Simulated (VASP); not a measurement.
# LiTmH4 (P4/mmm) in VASP: further runs

Runs on LiTmH4. Level: PBE. Tasks: single point, relaxation of cell and atoms.

Everything below comes from runs of VASP 6.6.1. Logs are shortened: lines on timing, memory, paths and dates and some standing lists are left out, and cuts for length are marked.

### Step 1. The cell of the first run

Symmetry: P4/mmm, No. 123, tetragonal system. The conventional cell has a = 3.537 Å, b = 3.537 Å, c = 5.002 Å, α = 90.00°, β = 90.00°, γ = 90.00°. Li (site symmetry 4/mmm) has 8 H at 2.18 Å within 2.9 Å. Within 2.9 Å of Tm (site symmetry 4/mmm) lie 8 H at 2.16 Å. H (site symmetry 2mm) has 2 Tm at 2.16 Å and 2 Li at 2.18 Å and 6 H at 2.46 to 2.54 Å within 2.9 Å.

The cell was built from a structure type or drawn by symmetry, and may not be a known phase.

### Step 2. Single point, PBE

Input file INCAR:

```
ALGO = Normal
EDIFF = 1E-6
ENCUT = 750
GGA = PE
GGA_COMPAT = F
ISIF = 2
ISMEAR = 0
LASPH = T
LCHARG = T
LELF = T
LMAXMIX = 6
LREAL = F
LVHAR = T
LWAVE = F
NBANDS = 17
NELM = 200
PREC = Accurate
SIGMA = 0.15
```

Input file KPOINTS:

```
k-points
0
Gamma
  4 4 2
```

Input file POSCAR:

```
LiTmH4
1.0
    3.5367392490      0.0000000000      0.0000000000
    0.0000000000      3.5367392490      0.0000000000
    0.0000000000      0.0000000000      5.0015060995
Li Tm H
1 1 4
Direct
    0.5000000000      0.5000000000      0.5000000000
    0.0000000000      0.0000000000      0.0000000000
    0.0000000000      0.5000000000      0.7537250366
    0.5000000000      0.0000000000      0.7537250366
    0.0000000000      0.5000000000      0.2462749634
    0.5000000000      0.0000000000      0.2462749634
```

Potentials or basis: VASP PAW PBE potentials, release 64 (Li_sv, Tm_3, H), 4f in core.

Started as:

```bash
$ cat potpaw_PBE.64/Li_sv/POTCAR potpaw_PBE.64/Tm_3/POTCAR potpaw_PBE.64/H/POTCAR > POTCAR
$ mpirun -np 1 vasp_std > vasp.out
```

OUTCAR:

```text
EDIFF = 1E-6
   ENCUT = 750
   GGA = PE
   ISIF = 2
   ISMEAR = 0
   LASPH = T
   LREAL = F
   NELM = 200
   PREC = Accurate

 ion  position               nearest neighbor table
   1  0.500  0.500  0.500-
   2  0.000  0.000  0.000-   3 2.16   4 2.16   5 2.16   6 2.16   3 2.16   5 2.16   4 2.16   6 2.16

   3  0.000  0.500  0.754-   2 2.16   2 2.16
   4  0.500  0.000  0.754-   2 2.16   2 2.16
   5  0.000  0.500  0.246-   2 2.16   2 2.16
   6  0.500  0.000  0.246-   2 2.16   2 2.16

  LATTYP: Found a simple tetragonal cell.
 ALAT       =     3.5367392490
 C/A-ratio  =     1.4141574335

  Lattice vectors:

 A1 = (   3.5367392490,   0.0000000000,   0.0000000000)
 A2 = (   0.0000000000,   3.5367392490,   0.0000000000)
 A3 = (   0.0000000000,   0.0000000000,   5.0015060995)

Analysis of symmetry for initial positions (statically):
=====================================================================
 Subroutine PRICEL returns:
 Original cell was already a primitive cell.

 Routine SETGRP: Setting up the symmetry group for a
 simple tetragonal supercell.

 Subroutine GETGRP returns: Found 16 space group operations
 (whereof 16 operations were pure point group operations)
 out of a pool of 16 trial point group operations.

The static configuration has the point symmetry D_4h.

Analysis of symmetry for dynamics (positions and initial velocities):
=====================================================================
 Subroutine PRICEL returns:
 Original cell was already a primitive cell.

 Routine SETGRP: Setting up the symmetry group for a
 simple tetragonal supercell.

 Subroutine GETGRP returns: Found 16 space group operations
 (whereof 16 operations were pure point group operations)
 out of a pool of 16 trial point group operations.

The dynamic configuration has the point symmetry D_4h.

 Subroutine INISYM returns: Found 16 space group operations
 (whereof 16 operations are pure point group operations),
 and found     1 'primitive' translations

----------------------------------------------------------------------------------------

                                     Primitive cell

  volume of cell :      62.5615

  direct lattice vectors                    reciprocal lattice vectors
[... 77 lines left out ...]
   LNONCOLLINEAR =      F non collinear calculations
   LSORBIT =      F    spin-orbit coupling
   LASPH  =      T    aspherical Exc in radial PAW
   ENCUT  =  750.0 eV  55.12 Ry    7.42 a.u.   7.90  7.90 11.17*2*pi/ulx,y,z
   NELM   =    200;   NELMIN=  2; NELMDL= -5     # of ELM steps
   EDIFF  = 0.1E-05   stopping-criterion for ELM
   LREAL  =      F    real-space projection
[... 7 lines left out ...]
   TEBEG  =    0.0;   TEEND  =   0.0 temperature during run
   PSTRESS=    0.0 pullay stress
   NELECT =      16.0000    total number of electrons
   NUPDOWN=      -1.0000    fix difference up-down
   EMIN   =  10.00;   EMAX   =-10.00  energy-range for DOS
   EFERMI =   0.00;   METHOD = LEGACY
   ISMEAR =     0;   SIGMA  =   0.15  broadening in eV -4-tet -1-fermi 0-gaus
   EFERMI_NEDOS =   21; number of points for ismear=-14 and -15
   IALGO  =     38    algorithm
   IMIX   =      4    mixing-type and parameters
     AMIX     =   0.40;   BMIX     =  1.00
     AMIX_MAG =   1.60;   BMIX_MAG =  1.00
  volume/ion in A,a.u.               =      10.43        70.36
  Fermi-wavevector in a.u.,A,eV,Ry     =   1.039152  1.963713 14.692081  1.079837
  Thomas-Fermi vector in A             =   2.173669
   LORBIT       =      0    0 simple, 1 ext, 2 COOP (PROOUT), +10 PAW based schemes
   GGA     = PE    functional components
   LHFCALC =     F    Hartree Fock is set to
   AEXX    =    0.0000 exact exchange contribution
   IVDW    =     0    specifies the selected vdW correction
   LEPSILON=     F    determine dielectric tensor
   LRPA    =     F    only Hartree local field effects (RPA)
 non-spin polarized calculation
 Gauss-broadening in eV      SIGMA  =   0.15
  energy-cutoff  :      750.00
  volume of cell :       62.56
 maximum number of plane-waves:      2950
 NGX is ok and might be reduce to    32
   NGX = 15   NGY = 15   NGZ = 23

 number of electron      15.9999994 magnetization

 Free energy of the ion-electron system (eV)
  ---------------------------------------------------
  ext. energy  EPLUGINS =         0.00000000
  ---------------------------------------------------
  free energy    TOTEN  =       -22.18763138 eV

  energy without entropy =      -22.18611677  energy(sigma->0) =      -22.18687408

 E-fermi :   0.9494     XC(G=0):  -8.8363

 val. band max:        0.7091019819   @ k =   0.5000   0.5000   0.5000
 cond. band min:       1.1266935158   @ k =   0.0000   0.0000   0.5000
 fundamental gap:      0.4175915339
 Fermi energy:         0.9494327627

 k-point     1 :       0.0000    0.0000    0.0000
  band No.  band energies     occupation
      1     -44.6538      2.00000
      2     -23.7662      2.00000
      3     -23.5269      2.00000
      4     -23.5269      2.00000
      5      -6.1358      2.00000
      6      -2.1079      2.00000
[... 217 lines left out ...]
      4     -23.6770      2.00000
      5      -2.8251      2.00000
      6      -2.8251      2.00000
[... 9 lines left out ...]
     16       9.0279      0.00000
     17      10.0961      0.00000

------------------------ aborting loop because EDIFF is reached ----------------------------------------

  FORCE on cell =-STRESS in cart. coord.  units (eV):
  Direction    XX          YY          ZZ          XY          YZ          ZX
  --------------------------------------------------------------------------------------
  -------------------------------------------------------------------------------------
  Total        0.1823409      0.1823409      0.2223393      0.0000000      0.0000000     -0.0000000
  in kB        4.6696882      4.6696882      5.6940331      0.0000000      0.0000000     -0.0000000
  external PRESSURE =       5.0111365 kB  Pullay stress =       0.0000000 kB

 VOLUME and BASIS-vectors are now :
 -----------------------------------------------------------------------------
  energy-cutoff  :      750.00
  volume of cell :       62.56
      direct lattice vectors                 reciprocal lattice vectors
     3.536739249  0.000000000  0.000000000     0.282746318  0.000000000  0.000000000
     0.000000000  3.536739249  0.000000000     0.000000000  0.282746318  0.000000000
     0.000000000  0.000000000  5.001506100     0.000000000  0.000000000  0.199939774

 POSITION                                       TOTAL-FORCE (eV/Angst)
 -----------------------------------------------------------------------------------
      1.76837      1.76837      2.50075         0.000000     -0.000000      0.000000
      0.00000      0.00000      0.00000         0.000000     -0.000000      0.000000
      0.00000      1.76837      3.76976         0.000000      0.000000     -0.025612
      1.76837      0.00000      3.76976         0.000000     -0.000000     -0.025612
      0.00000      1.76837      1.23175        -0.000000     -0.000000      0.025612
      1.76837      0.00000      1.23175        -0.000000     -0.000000      0.025612
 -----------------------------------------------------------------------------------
    total drift:                                0.000000      0.000000      0.000000

  FREE ENERGIE OF THE ION-ELECTRON SYSTEM (eV)
  ---------------------------------------------------
  free  energy   TOTEN  =       -22.1876313845 eV

  energy  without entropy=      -22.1861167721  energy(sigma->0) =      -22.18687408
```

Run time: 21 s. Hardware: 1 thread of Intel Xeon Platinum 8488C (Sapphire Rapids), shared host; peak memory 0.22 GiB.

Results:

```yaml
Free_energy: -22.1876 eV
Pressure: 0.5 GPa
Largest_force: 0.026 eV/Å
Band_gap_on_the_k_mesh: zero (bands 8 and 9 overlap by 0.69 eV)
```

Forces in eV/Å, atoms in the order of the input:
```
Li   0.000  0.000  0.000
Tm   0.000  0.000  0.000
H    0.000  0.000 -0.026
H    0.000  0.000 -0.026
H    0.000  0.000  0.026
H    0.000  0.000  0.026
```

Levels at points of the mesh, in eV from the Fermi level:
```csv
k point,band 4,band 5,band 6,band 7,band 8,band 9,band 10,band 11,band 12,band 13
"(0.00, 0.00, 0.00)",-24.48,-7.09,-3.06,-2.99,0.42,1.25,4.09,4.09,5.98,6.67
"(0.50, 0.00, 0.00)",-24.45,-5.18,-3.65,-3.28,-0.87,1.34,3.64,4.56,5.68,7.02
"(0.50, 0.50, 0.00)",-24.62,-3.00,-3.00,-2.62,-2.62,-0.26,1.63,5.32,6.94,7.11
"(0.00, 0.00, 0.50)",-24.48,-6.29,-4.79,-2.66,0.18,2.37,3.49,3.49,5.99,7.23
"(0.50, 0.00, 0.50)",-24.45,-4.23,-4.18,-2.97,-2.77,3.21,3.80,4.29,6.81,6.92
"(0.50, 0.50, 0.50)",-24.63,-3.77,-3.77,-1.68,-1.68,-0.24,3.60,4.63,4.79,6.80
```

Caveat: the k points lie up to 0.63 Å⁻¹ apart, too coarse for converged energies and pressures of a metal; spin-orbit coupling is left out, which moves the levels of the heavy elements; the 4f electrons are frozen in the core, so they carry no moment and show no levels. Spin polarisation is off, so any magnetic state and its effect on volume and gap are missing.

### Step 3. Single point, PBE

This run uses another cell than the first one, of 13.55 Å³/atom.

Input file INCAR:

```
SYSTEM = LiTmH4
PREC     = Accurate       ! precision mode
ENCUT    = 750            ! plane-wave cutoff, eV
EDIFF    = 1E-6           ! SCF threshold, eV
ISMEAR   = 0              ! smearing method
SIGMA    = 0.15           ! smearing width, eV
LREAL    = .False.        ! projectors in reciprocal space
LASPH    = .True.         ! aspherical terms in the spheres
NELM     = 200            ! most SCF steps
ALGO     = Normal         ! electronic algorithm
ISIF     = 2              ! what is computed and relaxed
LWAVE    = .False.        ! write WAVECAR
LCHARG   = .False.        ! write CHGCAR
GGA      = PE             ! functional
NBANDS   = 17             ! bands
GGA_COMPAT= .False.      
LMAXMIX  = 6              ! l up to which the mixer works
```

Input file KPOINTS:

```
regular mesh
0
Gamma
  3 3 4
  0 0 0
```

Input file POSCAR:

```
LiTmH4
1.0
    5.2415023431      0.0000000000      0.0000000000
    0.0000000000      5.2415023431      0.0000000000
    0.0000000000      0.0000000000      2.9591532474
Li Tm H
1 1 4
Direct
    0.5000000000      0.5000000000      0.0000000000
    0.0000000000      0.0000000000      0.0000000000
    0.2982200748      0.0000000000      0.5000000000
    0.7017799252      0.0000000000      0.5000000000
    0.0000000000      0.7017799252      0.5000000000
    0.0000000000      0.2982200748      0.5000000000
```

Potentials or basis: VASP PAW PBE potentials, release 64 (Li_sv, Tm_3, H), 4f in core.

Started as:

```bash
$ cat potpaw_PBE.64/Li_sv/POTCAR potpaw_PBE.64/Tm_3/POTCAR potpaw_PBE.64/H/POTCAR > POTCAR
$ mpirun -np 1 vasp_std > vasp.out
```

OUTCAR:

```text
SYSTEM = LiTmH4
   PREC = Accurate
   ENCUT = 750
   EDIFF = 1E-6
   ISMEAR = 0
   LREAL = .False.
   LASPH = .True.
   NELM = 200
   ISIF = 2
   GGA = PE

 ion  position               nearest neighbor table
   1  0.500  0.500  0.000-
   2  0.000  0.000  0.000-   3 2.15   4 2.15   5 2.15   6 2.15   3 2.15   4 2.15   5 2.15   6 2.15

   3  0.298  0.000  0.500-   2 2.15   2 2.15
   4  0.702  0.000  0.500-   2 2.15   2 2.15
   5  0.000  0.702  0.500-   2 2.15   2 2.15
   6  0.000  0.298  0.500-   2 2.15   2 2.15

  LATTYP: Found a simple tetragonal cell.
 ALAT       =     5.2415023431
 C/A-ratio  =     0.5645620385

  Lattice vectors:

 A1 = (   5.2415023431,   0.0000000000,   0.0000000000)
 A2 = (   0.0000000000,   5.2415023431,   0.0000000000)
 A3 = (   0.0000000000,   0.0000000000,   2.9591532474)

Analysis of symmetry for initial positions (statically):
=====================================================================
 Subroutine PRICEL returns:
 Original cell was already a primitive cell.
[... 166 lines left out ...]
 cond. band min:       0.6989190864   @ k =   0.3333   0.3333   0.2500
 fundamental gap:      0.6388898228
 Fermi energy:         0.6511437392

 k-point     1 :       0.0000    0.0000    0.0000
  band No.  band energies     occupation
      1     -48.1619      2.00000
      2     -24.2376      2.00000
      3     -24.2376      2.00000
      4     -23.5558      2.00000
      5      -6.3411      2.00000
      6      -2.8219      2.00000
[... 157 lines left out ...]
      4     -24.0413      2.00000
      5      -3.6502      2.00000
      6      -3.5158      2.00000
[... 9 lines left out ...]
     16       7.4158      0.00000
     17       8.1973      0.00000

------------------------ aborting loop because EDIFF is reached ----------------------------------------

  FORCE on cell =-STRESS in cart. coord.  units (eV):
  Direction    XX          YY          ZZ          XY          YZ          ZX
  --------------------------------------------------------------------------------------
  -------------------------------------------------------------------------------------
  Total        0.3973138      0.3973138      0.4258196      0.0000000      0.0000000      0.0000000
  in kB        7.8300625      7.8300625      8.3918408      0.0000000      0.0000000      0.0000000
  external PRESSURE =       8.0173220 kB  Pullay stress =       0.0000000 kB

 VOLUME and BASIS-vectors are now :
 -----------------------------------------------------------------------------
  energy-cutoff  :      750.00
  volume of cell :       81.30
      direct lattice vectors                 reciprocal lattice vectors
     5.241502343  0.000000000  0.000000000     0.190784995  0.000000000  0.000000000
     0.000000000  5.241502343  0.000000000     0.000000000  0.190784995  0.000000000
     0.000000000  0.000000000  2.959153247     0.000000000  0.000000000  0.337934509

 POSITION                                       TOTAL-FORCE (eV/Angst)
 -----------------------------------------------------------------------------------
      2.62075      2.62075      0.00000        -0.000000      0.000000      0.000000
      0.00000      0.00000      0.00000        -0.000000      0.000000      0.000000
      1.56312      0.00000      1.47958         0.052426      0.000000     -0.000000
      3.67838      0.00000      1.47958        -0.052426      0.000000      0.000000
      0.00000      3.67838      1.47958        -0.000000     -0.052426     -0.000000
      0.00000      1.56312      1.47958         0.000000      0.052426      0.000000
 -----------------------------------------------------------------------------------
    total drift:                                0.000000     -0.000000     -0.000000

  FREE ENERGIE OF THE ION-ELECTRON SYSTEM (eV)
  ---------------------------------------------------
  free  energy   TOTEN  =       -19.0247912634 eV

  energy  without entropy=      -19.0037252917  energy(sigma->0) =      -19.01425828
```

OSZICAR:

```text
N       E                     dE             d eps       ncg     rms          rms(c)
DAV:   1     0.689031952260E+02    0.68903E+02   -0.78069E+03   306   0.110E+03
DAV:   2    -0.111702718045E+02   -0.80073E+02   -0.71909E+02   314   0.295E+02
DAV:   3    -0.199634724962E+02   -0.87932E+01   -0.82778E+01   520   0.569E+01
DAV:   4    -0.212362703751E+02   -0.12728E+01   -0.12695E+01   468   0.146E+01
DAV:   5    -0.212865809911E+02   -0.50311E-01   -0.50300E-01   484   0.288E+00    0.300E+01
DAV:   6    -0.194567544766E+02    0.18298E+01   -0.80983E-01   460   0.531E+00    0.176E+01
DAV:   7    -0.190572141808E+02    0.39954E+00   -0.11315E+00   456   0.513E+00    0.182E+00
DAV:   8    -0.190229263094E+02    0.34288E-01   -0.16527E-01   426   0.224E+00    0.134E+00
DAV:   9    -0.190251094117E+02   -0.21831E-02   -0.95104E-03   448   0.529E-01    0.414E-01
DAV:  10    -0.190248116864E+02    0.29773E-03   -0.17253E-03   489   0.283E-01    0.185E-01
DAV:  11    -0.190247829194E+02    0.28767E-04   -0.22354E-04   423   0.961E-02    0.528E-02
DAV:  12    -0.190247892519E+02   -0.63325E-05   -0.32214E-05   460   0.331E-02    0.115E-02
DAV:  13    -0.190247911536E+02   -0.19017E-05   -0.41026E-06   407   0.123E-02    0.480E-03
DAV:  14    -0.190247912634E+02   -0.10974E-06   -0.12543E-07   216   0.332E-03
   1 F= -.19024791E+02 E0= -.19014258E+02  d E =-.210660E-01
```

stdout:

```text
POSCAR found type information on POSCAR LiTmH
 POSCAR found :  3 types and       6 ions
 scaLAPACK will be used
 LDA part: xc-table for (Slater+PW92), standard interpolation
 POSCAR, INCAR and KPOINTS ok, starting setup
 FFT: planning ... GRIDC
 FFT: planning ... GRID_SOFT
 FFT: planning ... GRID
 WAVECAR not read
 entering main loop
```

It took 32 s on 1 thread of Intel Xeon Platinum 8488C (Sapphire Rapids), shared host; peak memory 0.25 GiB.

Results:

| Quantity | Value |
| --- | --- |
| Free energy | -19.0248 eV |
| Pressure | 0.8 GPa |
| Largest force | 0.052 eV/Å |
| Band gap on the k mesh | zero (bands 8 and 9 overlap by 1.59 eV) |

Forces on the atoms (eV/Å):
```
Li   0.000  0.000  0.000
Tm   0.000  0.000  0.000
H    0.052  0.000  0.000
H   -0.052  0.000  0.000
H    0.000 -0.052  0.000
H    0.000  0.052  0.000
```

Caveat: the k points lie up to 0.53 Å⁻¹ apart, too coarse for converged energies and pressures of a metal; spin-orbit coupling is left out, which moves the levels of the heavy elements; the 4f electrons are frozen in the core, so they carry no moment and show no levels. Spin polarisation is off, so any magnetic state and its effect on volume and gap are missing.

(Part 1 of 2 ends here.)
